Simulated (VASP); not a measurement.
# EuCo2SiGe (I4mm) in VASP: single point with PBEsol

Aim: the single point of EuCo2SiGe with PBEsol.

Program: VASP 6.6.1. These are calculated values, not measurements. Logs are shortened: lines on timing, memory, paths and dates and some standing lists are left out, and cuts for length are marked.

## Step 1: The cell of the first run

It takes space group I4mm (No. 107, tetragonal). Conventional cell: a = 3.975 Å, b = 3.975 Å, c = 10.275 Å, α = 90.00°, β = 90.00°, γ = 90.00°. Within 3.0 Å of Co (site symmetry 2mm) lie 2 Si at 2.28 Å and 2 Ge at 2.36 Å and 4 Co at 2.81 Å. Within 4.1 Å of Eu (site symmetry 4mm) lie 5 Ge at 3.12 to 3.79 Å and 5 Si at 3.14 to 3.74 Å and 8 Co at 3.21 to 3.29 Å and 4 Eu at 3.98 Å. Ge (site symmetry 4mm) has 4 Co at 2.36 Å and 1 Si at 2.74 Å and 4 Eu at 3.12 Å within 3.2 Å. Si (site symmetry 4mm) has 4 Co at 2.28 Å and 1 Ge at 2.74 Å within 3.0 Å.

## Step 2: Single point, PBEsol, collinear spin, ferromagnetic start

Contents of INCAR:

```
PREC = Accurate
ENCUT = 520
EDIFF = 1E-6
ISMEAR = 0
SIGMA = 0.1
LREAL = False
LASPH = True
NELM = 150
ALGO = Normal
ISIF = 2
LWAVE = False
LCHARG = False
ISPIN = 2
MAGMOM = 1.5 1.5 7 0 0
LORBIT = 11
LMAXMIX = 6
GGA = PS
NBANDS = 38
```

Contents of KPOINTS:

```
regular mesh
0
Gamma
  6 6 6
```

Contents of POSCAR:

```
EuCo2SiGe
1.0
   -1.9875293100      1.9875293100      5.1372851100
    1.9875293100     -1.9875293100      5.1372851100
    1.9875293100      1.9875293100     -5.1372851100
Co Eu Ge Si
2 1 1 1
Direct
    0.7541220000      0.2541220000      0.5000000000
    0.2541220000      0.7541220000      0.5000000000
    0.9988720000      0.9988720000      0.0000000000
    0.6297980000      0.6297980000      0.0000000000
    0.3630860000      0.3630860000      0.0000000000
```

Potentials or basis: VASP PAW PBE potentials, release 64 (Co, Eu, Ge_d, Si).

Launch:

```
$ cat potpaw_PBE.64/Co/POTCAR potpaw_PBE.64/Eu/POTCAR potpaw_PBE.64/Ge_d/POTCAR potpaw_PBE.64/Si/POTCAR > POTCAR
$ mpirun -np 1 vasp_std > vasp.out
```

OUTCAR:

```text
PREC = Accurate
   ENCUT = 520
   EDIFF = 1E-6
   ISMEAR = 0
   LREAL = False
   LASPH = True
   NELM = 150
   ISIF = 2
   ISPIN = 2
   LORBIT = 11
   GGA = PS

 ion  position               nearest neighbor table
   1  0.754  0.254  0.500-   5 2.28   5 2.28   4 2.36   4 2.36   2 2.81   2 2.81   2 2.81   2 2.81
                             3 3.21   3 3.21   3 3.29   3 3.29
   2  0.254  0.754  0.500-   5 2.28   5 2.28   4 2.36   4 2.36   1 2.81   1 2.81   1 2.81   1 2.81
                             3 3.21   3 3.21   3 3.29   3 3.29
   3  0.999  0.999  0.000-   4 3.12   4 3.12   4 3.12   4 3.12   5 3.14   5 3.14   5 3.14   5 3.14
                             1 3.21   1 3.21   2 3.21   2 3.21   1 3.29   2 3.29   1 3.29   2 3.29
   4  0.630  0.630  0.000-   2 2.36   1 2.36   1 2.36   2 2.36   5 2.74   3 3.12   3 3.12   3 3.12
                             3 3.12
   5  0.363  0.363  0.000-   1 2.28   2 2.28   2 2.28   1 2.28   4 2.74   3 3.14   3 3.14   3 3.14
                             3 3.14

  LATTYP: Found a body centered tetragonal cell.
 ALAT       =     3.9750586200
 C/A-ratio  =     2.5847594217

  Lattice vectors:

 A1 = (  -1.9875293100,   1.9875293100,   5.1372851100)
 A2 = (   1.9875293100,  -1.9875293100,   5.1372851100)
 A3 = (   1.9875293100,   1.9875293100,  -5.1372851100)

Analysis of symmetry for initial positions (statically):
=====================================================================
 Subroutine PRICEL returns:
 Original cell was already a primitive cell.

 Routine SETGRP: Setting up the symmetry group for a
 body centered tetragonal supercell.

 Subroutine GETGRP returns: Found  8 space group operations
 (whereof  8 operations were pure point group operations)
 out of a pool of 16 trial point group operations.

The static configuration has the point symmetry C_4v.

Analysis of symmetry for dynamics (positions and initial velocities):
=====================================================================
 Subroutine PRICEL returns:
 Original cell was already a primitive cell.

 Routine SETGRP: Setting up the symmetry group for a
 body centered tetragonal supercell.

 Subroutine GETGRP returns: Found  8 space group operations
 (whereof  8 operations were pure point group operations)
 out of a pool of 16 trial point group operations.

The dynamic configuration has the point symmetry C_4v.

Analysis of structural, dynamic, and magnetic symmetry:
=====================================================================
 Subroutine PRICEL returns:
 Original cell was already a primitive cell.

 Routine SETGRP: Setting up the symmetry group for a
 body centered tetragonal supercell.

 Subroutine GETGRP returns: Found  8 space group operations
 (whereof  8 operations were pure point group operations)
 out of a pool of 16 trial point group operations.

The overall configuration has the point symmetry C_4v.

 Subroutine INISYM returns: Found  8 space group operations
 (whereof  8 operations are pure point group operations),
 and found     1 'primitive' translations

----------------------------------------------------------------------------------------

                                     Primitive cell

  volume of cell :      81.1747

  direct lattice vectors                    reciprocal lattice vectors
    -1.987529310  1.987529310  5.137285110     0.000000000  0.251568617  0.097327672
     1.987529310 -1.987529310  5.137285110     0.251568617  0.000000000  0.097327672
     1.987529310  1.987529310 -5.137285110     0.251568617  0.251568617  0.000000000

  length of vectors
     5.855957976  5.855957976  5.855957976     0.269739587  0.269739587  0.355771750

  position of ions in fractional coordinates (direct lattice)
     0.754122000  0.254122000  0.500000000
     0.254122000  0.754122000  0.500000000
     0.998872000  0.998872000  0.000000000
     0.629798000  0.629798000  0.000000000
     0.363086000  0.363086000  0.000000000

  ion indices of the primitive-cell ions
   primitive index   ion index
                 1           1
                 2           2
[... 31 lines left out ...]
            Coordinates               Weight
  0.000000  0.000000  0.000000      1.000000
  0.166667  0.000000 -0.000000      8.000000
  0.333333  0.000000  0.000000      8.000000
  0.500000  0.000000  0.000000      4.000000
  0.166667  0.166667 -0.000000      8.000000
  0.333333  0.166667  0.000000     16.000000
[... 16 lines left out ...]
 -0.333333 -0.333333  0.166667      8.000000
 -0.166667 -0.333333  0.166667      8.000000
 [... further k-points ...]
   k-points           NKPTS =     30   k-points in BZ     NKDIM =     30   number of bands    NBANDS=     38
   number of dos      NEDOS =    301   number of ions     NIONS =      5
   total plane-waves  NPLWV = 110592
   dimension x,y,z NGX =    48 NGY =   48 NGZ =   48
   dimension x,y,z NGXF=    96 NGYF=   96 NGZF=   96
   ions per type =               2   1   1   1
   NGX,Y,Z   is equivalent  to a cutoff of  13.63, 13.63, 13.63 a.u.
   NGXF,Y,Z  is equivalent  to a cutoff of  27.25, 27.25, 27.25 a.u.
 SYSTEM =  unknown system
   PREC   = accura    normal or accurate (medium, high low for compatibility)
   ISTART =      0    job   : 0-new  1-cont  2-samecut
   ICHARG =      2    charge: 1-file 2-atom 10-const
   ISPIN  =      2    spin polarized calculation?
   LNONCOLLINEAR =      F non collinear calculations
   LSORBIT =      F    spin-orbit coupling
   LASPH  =      T    aspherical Exc in radial PAW
   ENCUT  =  520.0 eV  38.22 Ry    6.18 a.u.  10.89 10.89 10.89*2*pi/ulx,y,z
   NELM   =    150;   NELMIN=  2; NELMDL= -5     # of ELM steps
   EDIFF  = 0.1E-05   stopping-criterion for ELM
   LREAL  =      F    real-space projection
   EDIFFG = 0.1E-04   stopping-criterion for IOM
   NSW    =      0    number of steps for IOM
   IBRION =     -1    ionic relax: 0-MD 1-quasi-New 2-CG
   NFREE  =      0    steps in history (QN), initial steepest desc. (CG)
   ISIF   =      2    stress and relaxation
   ISYM   =      2    0-nonsym 1-usesym 2-fastsym
   POTIM  = 0.5000    time-step for ionic-motion
   TEBEG  =    0.0;   TEEND  =   0.0 temperature during run
   PSTRESS=    0.0 pullay stress
   NELECT =      53.0000    total number of electrons
   NUPDOWN=      -1.0000    fix difference up-down
   EMIN   =  10.00;   EMAX   =-10.00  energy-range for DOS
   EFERMI =   0.00;   METHOD = LEGACY
   ISMEAR =     0;   SIGMA  =   0.10  broadening in eV -4-tet -1-fermi 0-gaus
   EFERMI_NEDOS =   21; number of points for ismear=-14 and -15
   IALGO  =     38    algorithm
   IMIX   =      4    mixing-type and parameters
     AMIX     =   0.40;   BMIX     =  1.00
     AMIX_MAG =   1.60;   BMIX_MAG =  1.00
  volume/ion in A,a.u.               =      16.23       109.56
  Fermi-wavevector in a.u.,A,eV,Ry     =   1.420234  2.683853 27.443826  2.017064
  Thomas-Fermi vector in A             =   2.541171
   LORBIT       =     11    0 simple, 1 ext, 2 COOP (PROOUT), +10 PAW based schemes
   GGA     = PS    functional components
   LHFCALC =     F    Hartree Fock is set to
   AEXX    =    0.0000 exact exchange contribution
   IVDW    =     0    specifies the selected vdW correction
   LEPSILON=     F    determine dielectric tensor
   LRPA    =     F    only Hartree local field effects (RPA)
 spin polarized calculation
 Gauss-broadening in eV      SIGMA  =   0.10
  energy-cutoff  :      520.00
  volume of cell :       81.17
 maximum number of plane-waves:      2244
 NGX is ok and might be reduce to    48
   NGX = 21   NGY = 21   NGZ = 21

 number of electron      53.0000000 magnetization      10.0000000

 number of electron      53.0000001 magnetization       6.7953139

 Free energy of the ion-electron system (eV)
  ---------------------------------------------------
  ext. energy  EPLUGINS =         0.00000000
  ---------------------------------------------------
  free energy    TOTEN  =       -41.13572442 eV

  energy without entropy =      -41.11424155  energy(sigma->0) =      -41.12498299

 E-fermi :   6.8649     XC(G=0): -11.8287

 val. band max:        6.8584069914   @ k =  -0.1667   0.1667   0.1667
 cond. band min:       6.8662768622   @ k =  -0.3333   0.5000   0.1667
 fundamental gap:      0.0078698708
 Fermi energy:         6.8649466600

 spin component 1

 k-point     1 :       0.0000    0.0000    0.0000
  band No.  band energies     occupation
      1     -34.1258      1.00000
      2     -17.1253      1.00000
      3     -17.1253      1.00000
      4     -17.1166      1.00000
      5     -17.1011      1.00000
      6     -17.0800      1.00000
[... 973 lines left out ...]
     37      11.8376      0.00000
     38      12.2876      0.00000

 [... further k-points ...]

 spin component 2

 k-point     1 :       0.0000    0.0000    0.0000
  band No.  band energies     occupation
      1     -31.1588      1.00000
      2     -17.1269      1.00000
      3     -17.1269      1.00000
      4     -17.1197      1.00000
      5     -17.1018      1.00000
      6     -17.0813      1.00000
[... 973 lines left out ...]
     37      12.3430      0.00000
     38      12.8001      0.00000

 [... further k-points ...]
[... 5 lines left out ...]
  --------------------------------------------------------------------------------------
  -------------------------------------------------------------------------------------
  Total       -3.5422018     -3.5422018     -3.0446596      0.0000000      0.0000000      0.0000000
  in kB      -69.9138369    -69.9138369    -60.0936491      0.0000000      0.0000000      0.0000000
  external PRESSURE =     -66.6404409 kB  Pullay stress =       0.0000000 kB

 VOLUME and BASIS-vectors are now :
 -----------------------------------------------------------------------------
  energy-cutoff  :      520.00
  volume of cell :       81.17
      direct lattice vectors                 reciprocal lattice vectors
    -1.987529310  1.987529310  5.137285110     0.000000000  0.251568617  0.097327672
     1.987529310 -1.987529310  5.137285110     0.251568617  0.000000000  0.097327672
     1.987529310  1.987529310 -5.137285110     0.251568617  0.251568617  0.000000000

 POSITION                                       TOTAL-FORCE (eV/Angst)
 -----------------------------------------------------------------------------------
      0.00000      1.98753      2.61099         0.000000     -0.000000      0.022473
      1.98753      0.00000      2.61099        -0.000000      0.000000      0.022473
      0.00000      0.00000     10.26298        -0.000000     -0.000000     -0.029230
      0.00000      0.00000      6.47090         0.000000      0.000000      0.247615
      0.00000      0.00000      3.73055         0.000000      0.000000     -0.263331
 -----------------------------------------------------------------------------------
    total drift:                                0.000000      0.000000      0.000235

  FREE ENERGIE OF THE ION-ELECTRON SYSTEM (eV)
  ---------------------------------------------------
  free  energy   TOTEN  =       -41.1357244244 eV

  energy  without entropy=      -41.1142415527  energy(sigma->0) =      -41.12498299

 total charge

# of ion       s       p       d       f       tot
--------------------------------------------------
    1        0.432   0.493   7.421   0.000   8.346
    2        0.432   0.493   7.421   0.000   8.346
    3        2.039   5.718   0.449   6.481  14.687
    4        1.128   1.297  10.069   0.000  12.494
    5        0.771   0.892   0.000   0.000   1.664
--------------------------------------------------
tot          4.802   8.894  25.359   6.481  45.536

 magnetization (x)

# of ion       s       p       d       f       tot
--------------------------------------------------
    1       -0.003   0.003  -0.012   0.000  -0.012
    2       -0.003   0.003  -0.012   0.000  -0.012
    3       -0.008  -0.091   0.097   6.436   6.434
    4       -0.007  -0.005   0.005   0.000  -0.007
    5       -0.006  -0.005   0.000   0.000  -0.011
--------------------------------------------------
tot         -0.028  -0.094   0.079   6.436   6.392
```

Wall time 14 min (1 thread of AMD EPYC 9R45 (Zen 5), shared host); peak memory 0.5 GiB.

What came out:

* Free energy: -41.1357 eV
* Pressure: -6.7 GPa
* Largest force: 0.263 eV/Å
* Net moment: 6.80 μB per cell
* Site moments: Co -0.01; Eu +6.43; Ge -0.01; Si -0.01 μB
* Valence electrons inside the program's atomic spheres: Co 8.35; Eu 14.69; Ge 12.49; Si 1.66

Forces on the atoms (eV/Å):
```
Co   0.000  0.000  0.022
Co   0.000  0.000  0.022
Eu   0.000  0.000 -0.029
Ge   0.000  0.000  0.248
Si   0.000  0.000 -0.263
```

Levels at points of the mesh, in eV from the Fermi level:
Spin up:
| k point | band 26 | band 27 | band 28 | band 29 | band 30 | band 31 | band 32 | band 33 | band 34 | band 35 |
| --- | --- | --- | --- | --- | --- | --- | --- | --- | --- | --- |
| (0.00, 0.00, 0.00) | -0.33 | -0.26 | -0.21 | -0.21 | -0.18 | -0.17 | -0.12 | 2.88 | 2.88 | 3.83 |
| (0.50, 0.00, 0.00) | -0.33 | -0.26 | -0.26 | -0.21 | -0.10 | 0.42 | 1.47 | 2.00 | 3.00 | 3.23 |
| (0.50, 0.50, 0.00) | -0.35 | -0.34 | -0.26 | -0.25 | -0.23 | -0.20 | 0.24 | 0.26 | 2.48 | 4.59 |
| (0.50, 0.50, 0.50) | -0.30 | -0.27 | -0.17 | 0.23 | 0.23 | 0.33 | 1.00 | 2.93 | 3.19 | 3.19 |
Spin down:
```
           k point  band 19  band 20  band 21  band 22  band 23  band 24  band 25  band 26  band 27  band 28
(0.00, 0.00, 0.00)    -1.16    -0.91    -0.71    -0.50    -0.50    -0.15     0.48     2.47     2.47     3.53
(0.50, 0.00, 0.00)    -1.55    -1.47    -1.36    -1.12    -0.71     0.68     1.66     1.80     2.63     3.83
(0.50, 0.50, 0.00)    -1.73    -1.70    -0.94    -0.90    -0.81    -0.57     0.27     0.29     2.19     3.89
(0.50, 0.50, 0.50)    -1.73    -0.70    -0.15    -0.15    -0.15     0.61     1.37     2.58     3.56     3.56
```

Caveat: the cell stands under tension; the PAW data sets were made with another functional, which shifts forces and pressure a little; spin-orbit coupling is left out, which moves the levels of the heavy elements; semilocal functionals describe open f shells poorly, which spoils levels, moments and volumes. The state reached can hang on the start; a lower one may exist.
